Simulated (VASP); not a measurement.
# NaWO3 (P4/mmm) in VASP: single point with PBEsol

Aim: the single point of NaWO3 with PBEsol.

All numbers are computed with VASP 6.6.1; they aren't measurements. Logs are shortened: lines on timing, memory, paths and dates and some standing lists are left out, and cuts for length are marked.

## 1. The cell of the first run

It takes space group P4/mmm (No. 123, tetragonal). The conventional cell has a = 3.850 Å, b = 3.850 Å, c = 3.735 Å, α = 90.00°, β = 90.00°, γ = 90.00°. Within 3.5 Å of Na (site symmetry 4/mmm) lie 12 O at 2.68 to 2.72 Å and 8 W at 3.30 Å. Within 2.5 Å of W (site symmetry 4/mmm) lie 6 O at 1.87 to 1.93 Å. Within 2.5 Å of O (site symmetry 4/mmm) lie 2 W at 1.87 Å. Within 2.8 Å of O (site symmetry mmm) lie 2 W at 1.93 Å and 4 Na at 2.68 Å and 8 O at 2.68 to 2.72 Å.

## 2. Single point, PBEsol (strain +0.000 along x and y, -0.030 along z)

INCAR reads:

```
SYSTEM = NaWO3
PREC = Accurate ; ENCUT = 1130
EDIFF = 1E-6 ; ISMEAR = 0
SIGMA = 0.15 ; LREAL = .False.
LASPH = .True. ; NELM = 120
ALGO = Normal ; ISIF = 2
LWAVE = .False. ; LCHARG = .False.
GGA = PS ; NBANDS = 28
GGA_COMPAT = .False.
```

KPOINTS reads:

```
Automatic mesh
0
Gamma
  12 12 12
  0 0 0
```

POSCAR reads:

```
NaWO3
1.0
    3.8500000000      0.0000000000      0.0000000000
    0.0000000000      3.8500000000      0.0000000000
    0.0000000000      0.0000000000      3.7345000000
Na W O
1 1 3
Direct
    0.0000000000      0.0000000000      0.0000000000
    0.5000000000      0.5000000000      0.5000000000
    0.5000000000      0.5000000000      0.0000000000
    0.0000000000      0.5000000000      0.5000000000
    0.5000000000      0.0000000000      0.5000000000
```

Potentials or basis: VASP PAW PBE potentials, release 64 (Na_sv, W_sv, O).

On the command line:

```bash
cat potpaw_PBE.64/Na_sv/POTCAR potpaw_PBE.64/W_sv/POTCAR potpaw_PBE.64/O/POTCAR > POTCAR
mpirun -np 1 vasp_std > vasp.out
```

OUTCAR:

```text
SYSTEM = NaWO3
   PREC = Accurate
   ENCUT = 1130
   EDIFF = 1E-6
   ISMEAR = 0
   LREAL = .False.
   LASPH = .True.
   NELM = 120
   ISIF = 2
   GGA = PS

 ion  position               nearest neighbor table
   1  0.000  0.000  0.000-
   2  0.500  0.500  0.500-   3 1.87   3 1.87   5 1.93   4 1.93   5 1.93   4 1.93
   3  0.500  0.500  0.000-   2 1.87   2 1.87
   4  0.000  0.500  0.500-   2 1.93   2 1.93
   5  0.500  0.000  0.500-   2 1.93   2 1.93

  LATTYP: Found a simple tetragonal cell.
 ALAT       =     3.8500000000
 C/A-ratio  =     0.9700000000

  Lattice vectors:

 A1 = (   3.8500000000,   0.0000000000,   0.0000000000)
 A2 = (   0.0000000000,   3.8500000000,   0.0000000000)
 A3 = (   0.0000000000,   0.0000000000,   3.7345000000)

Analysis of symmetry for initial positions (statically):
=====================================================================
 Subroutine PRICEL returns:
 Original cell was already a primitive cell.

 Routine SETGRP: Setting up the symmetry group for a
 simple tetragonal supercell.

 Subroutine GETGRP returns: Found 16 space group operations
 (whereof 16 operations were pure point group operations)
 out of a pool of 16 trial point group operations.

The static configuration has the point symmetry D_4h.

Analysis of symmetry for dynamics (positions and initial velocities):
=====================================================================
 Subroutine PRICEL returns:
 Original cell was already a primitive cell.

 Routine SETGRP: Setting up the symmetry group for a
 simple tetragonal supercell.

 Subroutine GETGRP returns: Found 16 space group operations
 (whereof 16 operations were pure point group operations)
 out of a pool of 16 trial point group operations.

The dynamic configuration has the point symmetry D_4h.

 Subroutine INISYM returns: Found 16 space group operations
 (whereof 16 operations are pure point group operations),
 and found     1 'primitive' translations

----------------------------------------------------------------------------------------

                                     Primitive cell

  volume of cell :      55.3546

  direct lattice vectors                    reciprocal lattice vectors
     3.850000000  0.000000000  0.000000000     0.259740260  0.000000000  0.000000000
     0.000000000  3.850000000  0.000000000     0.000000000  0.259740260  0.000000000
     0.000000000  0.000000000  3.734500000     0.000000000  0.000000000  0.267773464

  length of vectors
     3.850000000  3.850000000  3.734500000     0.259740260  0.259740260  0.267773464

  position of ions in fractional coordinates (direct lattice)
     0.000000000  0.000000000  0.000000000
     0.500000000  0.500000000  0.500000000
     0.500000000  0.500000000  0.000000000
     0.000000000  0.500000000  0.500000000
     0.500000000  0.000000000  0.500000000

  ion indices of the primitive-cell ions
   primitive index   ion index
                 1           1
                 2           2
                 3           3
                 4           4
                 5           5

----------------------------------------------------------------------------------------

 KPOINTS: Automatic mesh

Automatic generation of k-mesh.
 Grid dimensions read from file:
 generate k-points for:   12   12   12

 Generating k-lattice:

  Cartesian coordinates                     Fractional coordinates (reciprocal lattice)
     0.021645022  0.000000000  0.000000000     0.083333333  0.000000000  0.000000000
     0.000000000  0.021645022  0.000000000     0.000000000  0.083333333  0.000000000
     0.000000000  0.000000000  0.022314455     0.000000000  0.000000000  0.083333333

  Length of vectors
     0.021645022  0.021645022  0.022314455

  Shift w.r.t. Gamma in fractional coordinates (k-lattice)
     0.000000000  0.000000000  0.000000000

 Subroutine IBZKPT returns following result:
 ===========================================

 Found    196 irreducible k-points:

 Following reciprocal coordinates:
            Coordinates               Weight
  0.000000  0.000000  0.000000      1.000000
  0.083333  0.000000  0.000000      4.000000
  0.166667  0.000000  0.000000      4.000000
  0.250000  0.000000  0.000000      4.000000
  0.333333  0.000000  0.000000      4.000000
  0.416667  0.000000  0.000000      4.000000
[... 16 lines left out ...]
  0.333333  0.333333  0.000000      4.000000
  0.416667  0.333333  0.000000      8.000000
 [... further k-points ...]
   k-points           NKPTS =    196   k-points in BZ     NKDIM =    196   number of bands    NBANDS=     28
   number of dos      NEDOS =    301   number of ions     NIONS =      5
   total plane-waves  NPLWV =  74088
   dimension x,y,z NGX =    42 NGY =   42 NGZ =   42
   dimension x,y,z NGXF=    84 NGYF=   84 NGZF=   84
   ions per type =               1   1   3
   NGX,Y,Z   is equivalent  to a cutoff of  18.14, 18.14, 18.70 a.u.
   NGXF,Y,Z  is equivalent  to a cutoff of  36.27, 36.27, 37.39 a.u.
 SYSTEM =  NaWO3
   PREC   = accura    normal or accurate (medium, high low for compatibility)
   ISTART =      0    job   : 0-new  1-cont  2-samecut
   ICHARG =      2    charge: 1-file 2-atom 10-const
   ISPIN  =      1    spin polarized calculation?
   LNONCOLLINEAR =      F non collinear calculations
   LSORBIT =      F    spin-orbit coupling
   LASPH  =      T    aspherical Exc in radial PAW
   ENCUT  = 1130.0 eV  83.05 Ry    9.11 a.u.  10.55 10.55 10.24*2*pi/ulx,y,z
   NELM   =    120;   NELMIN=  2; NELMDL= -5     # of ELM steps
   EDIFF  = 0.1E-05   stopping-criterion for ELM
   LREAL  =      F    real-space projection
   EDIFFG = 0.1E-04   stopping-criterion for IOM
   NSW    =      0    number of steps for IOM
   IBRION =     -1    ionic relax: 0-MD 1-quasi-New 2-CG
   NFREE  =      0    steps in history (QN), initial steepest desc. (CG)
   ISIF   =      2    stress and relaxation
   ISYM   =      2    0-nonsym 1-usesym 2-fastsym
   POTIM  = 0.5000    time-step for ionic-motion
   TEBEG  =    0.0;   TEEND  =   0.0 temperature during run
   PSTRESS=    0.0 pullay stress
   NELECT =      41.0000    total number of electrons
   NUPDOWN=      -1.0000    fix difference up-down
   EMIN   =  10.00;   EMAX   =-10.00  energy-range for DOS
   EFERMI =   0.00;   METHOD = LEGACY
   ISMEAR =     0;   SIGMA  =   0.15  broadening in eV -4-tet -1-fermi 0-gaus
   EFERMI_NEDOS =   21; number of points for ismear=-14 and -15
   IALGO  =     38    algorithm
   IMIX   =      4    mixing-type and parameters
     AMIX     =   0.40;   BMIX     =  1.00
     AMIX_MAG =   1.60;   BMIX_MAG =  1.00
  volume/ion in A,a.u.               =      11.07        74.71
  Fermi-wavevector in a.u.,A,eV,Ry     =   1.481215  2.799091 29.851159  2.193998
  Thomas-Fermi vector in A             =   2.595153
   LORBIT       =      0    0 simple, 1 ext, 2 COOP (PROOUT), +10 PAW based schemes
   GGA     = PS    functional components
   LHFCALC =     F    Hartree Fock is set to
   AEXX    =    0.0000 exact exchange contribution
   IVDW    =     0    specifies the selected vdW correction
   LEPSILON=     F    determine dielectric tensor
   LRPA    =     F    only Hartree local field effects (RPA)
 non-spin polarized calculation
 Gauss-broadening in eV      SIGMA  =   0.15
  energy-cutoff  :     1130.00
  volume of cell :       55.35
 maximum number of plane-waves:      4822
   NGX = 21   NGY = 21   NGZ = 21

 number of electron      40.9999994 magnetization

 Free energy of the ion-electron system (eV)
  ---------------------------------------------------
  ext. energy  EPLUGINS =         0.00000000
  ---------------------------------------------------
  free energy    TOTEN  =       -41.47637482 eV

  energy without entropy =      -41.46729032  energy(sigma->0) =      -41.47183257

 E-fermi :   6.8353     XC(G=0): -11.2604

 val. band max:        6.8248441333   @ k =   0.3333   0.1667   0.1667
 cond. band min:       6.8472356041   @ k =   0.4167   0.1667   0.1667
 fundamental gap:      0.0223914708
 Fermi energy:         6.8353040852

 k-point     1 :       0.0000    0.0000    0.0000
  band No.  band energies     occupation
      1     -69.2884      2.00000
      2     -45.7307      2.00000
      3     -33.7120      2.00000
      4     -33.6205      2.00000
      5     -33.6205      2.00000
      6     -17.8217      2.00000
[... 20 lines left out ...]
     27      15.1317      0.00000
     28      15.2256      0.00000

 k-point     2 :       0.0833    0.0000    0.0000
  band No.  band energies     occupation
      1     -69.2884      2.00000
      2     -45.7307      2.00000
      3     -33.7118      2.00000
      4     -33.6260      2.00000
      5     -33.6203      2.00000
      6     -17.8251      2.00000
[... 20 lines left out ...]
     27      15.1145      0.00000
     28      15.2832      0.00000

 k-point     3 :       0.1667    0.0000    0.0000
  band No.  band energies     occupation
      1     -69.2882      2.00000
      2     -45.7306      2.00000
      3     -33.7111      2.00000
      4     -33.6409      2.00000
      5     -33.6196      2.00000
      6     -17.8345      2.00000
[... 20 lines left out ...]
     27      14.8828      0.00000
     28      15.6056      0.00000

 k-point     4 :       0.2500    0.0000    0.0000
  band No.  band energies     occupation
      1     -69.2881      2.00000
      2     -45.7305      2.00000
      3     -33.7102      2.00000
      4     -33.6611      2.00000
      5     -33.6187      2.00000
      6     -17.8471      2.00000
[... 20 lines left out ...]
     27      14.4985      0.00000
     28      16.0870      0.00000

 k-point     5 :       0.3333    0.0000    0.0000
  band No.  band energies     occupation
      1     -69.2880      2.00000
      2     -45.7303      2.00000
      3     -33.7093      2.00000
      4     -33.6812      2.00000
      5     -33.6178      2.00000
      6     -17.8594      2.00000
[... 20 lines left out ...]
     27      14.1253      0.00000
     28      16.6170      0.00000

 k-point     6 :       0.4167    0.0000    0.0000
  band No.  band energies     occupation
      1     -69.2879      2.00000
      2     -45.7303      2.00000
      3     -33.7086      2.00000
      4     -33.6959      2.00000
      5     -33.6171      2.00000
      6     -17.8685      2.00000
[... 463 lines left out ...]
      5     -33.6577      2.00000
      6     -17.8563      2.00000
[... 20 lines left out ...]
     27      15.1014      0.00000
     28      15.9997      0.00000

 k-point    22 :       0.5000    0.2500    0.0000
  band No.  band energies     occupation
      1     -69.2875      2.00000
      2     -45.7300      2.00000
      3     -33.7066      2.00000
      4     -33.6993      2.00000
      5     -33.6574      2.00000
      6     -17.8584      2.00000
[... 20 lines left out ...]
     27      15.2491      0.00000
     28      16.1450      0.00000

 k-point    23 :       0.3333    0.3333    0.0000
  band No.  band energies     occupation
      1     -69.2875      2.00000
      2     -45.7300      2.00000
      3     -33.7066      2.00000
      4     -33.6785      2.00000
      5     -33.6784      2.00000
      6     -17.8482      2.00000
[... 20 lines left out ...]
     27      15.2289      0.00000
     28      15.3373      0.00000

 k-point    24 :       0.4167    0.3333    0.0000
  band No.  band energies     occupation
      1     -69.2874      2.00000
      2     -45.7299      2.00000
      3     -33.7059      2.00000
      4     -33.6931      2.00000
      5     -33.6778      2.00000
      6     -17.8505      2.00000
[... 20 lines left out ...]
     27      15.3258      0.00000
     28      15.8199      0.00000

 [... further k-points ...]

------------------------ aborting loop because EDIFF is reached ----------------------------------------

  FORCE on cell =-STRESS in cart. coord.  units (eV):
  Direction    XX          YY          ZZ          XY          YZ          ZX
  --------------------------------------------------------------------------------------
  -------------------------------------------------------------------------------------
  Total        3.0848836      3.0848836      9.0252698      0.0000000      0.0000000      0.0000000
  in kB       89.2884817     89.2884817    261.2262721      0.0000000      0.0000000      0.0000000
  external PRESSURE =     146.6010785 kB  Pullay stress =       0.0000000 kB

 VOLUME and BASIS-vectors are now :
 -----------------------------------------------------------------------------
  energy-cutoff  :     1130.00
  volume of cell :       55.35
      direct lattice vectors                 reciprocal lattice vectors
     3.850000000  0.000000000  0.000000000     0.259740260  0.000000000  0.000000000
     0.000000000  3.850000000  0.000000000     0.000000000  0.259740260  0.000000000
     0.000000000  0.000000000  3.734500000     0.000000000  0.000000000  0.267773464

 POSITION                                       TOTAL-FORCE (eV/Angst)
 -----------------------------------------------------------------------------------
      0.00000      0.00000      0.00000         0.000000      0.000000      0.000000
      1.92500      1.92500      1.86725         0.000000      0.000000      0.000000
      1.92500      1.92500      0.00000         0.000000      0.000000      0.000000
      0.00000      1.92500      1.86725         0.000000      0.000000      0.000000
      1.92500      0.00000      1.86725         0.000000      0.000000      0.000000
 -----------------------------------------------------------------------------------
    total drift:                                0.000000     -0.000000      0.000000

  FREE ENERGIE OF THE ION-ELECTRON SYSTEM (eV)
  ---------------------------------------------------
  free  energy   TOTEN  =       -41.4763748175 eV

  energy  without entropy=      -41.4672903221  energy(sigma->0) =      -41.47183257
```

Run time: 6.5 min. Hardware: 1 thread of AMD EPYC 9R45 (Zen 5), shared host; peak memory 0.87 GiB.

Results:

```
Free energy            : -41.4764 eV
Pressure               : 14.7 GPa
Band gap on the k mesh : zero (an odd number of electrons rules out a gap without spin polarisation)
```

Levels at points of the mesh, in eV from the Fermi level:
| k point | band 17 | band 18 | band 19 | band 20 | band 21 | band 22 | band 23 | band 24 |
| --- | --- | --- | --- | --- | --- | --- | --- | --- |
| (0.00, 0.00, 0.00) | -4.28 | -4.00 | -4.00 | -3.97 | -1.69 | -1.67 | -1.67 | 2.16 |
| (0.50, 0.00, 0.00) | -5.58 | -4.86 | -4.17 | -4.06 | -1.59 | 1.58 | 1.60 | 3.70 |
| (0.50, 0.50, 0.00) | -5.47 | -5.47 | -4.94 | -3.14 | 1.62 | 1.62 | 3.00 | 5.54 |
| (0.00, 0.00, 0.50) | -5.67 | -4.79 | -4.07 | -4.07 | -1.57 | 2.05 | 2.05 | 3.39 |
| (0.50, 0.00, 0.50) | -5.23 | -5.19 | -4.98 | -3.17 | 1.65 | 2.09 | 3.32 | 4.69 |
| (0.50, 0.50, 0.50) | -8.38 | -3.15 | -3.15 | -3.11 | 3.05 | 3.36 | 3.36 | 4.70 |

Caveat: the cell differs from its parent crystal (strain +0.000 along x and y, -0.030 along z); the stress differs along the axes, from 9 to 26 GPa; the PAW data sets were made with another functional, which shifts forces and pressure a little; spin-orbit coupling is left out, which moves the levels of the heavy elements; an odd number of electrons without spin polarisation forces a metal; a magnetic or distorted state may lie lower.

The gap in the log of VASP goes by the Fermi energy; the results here count the filled bands.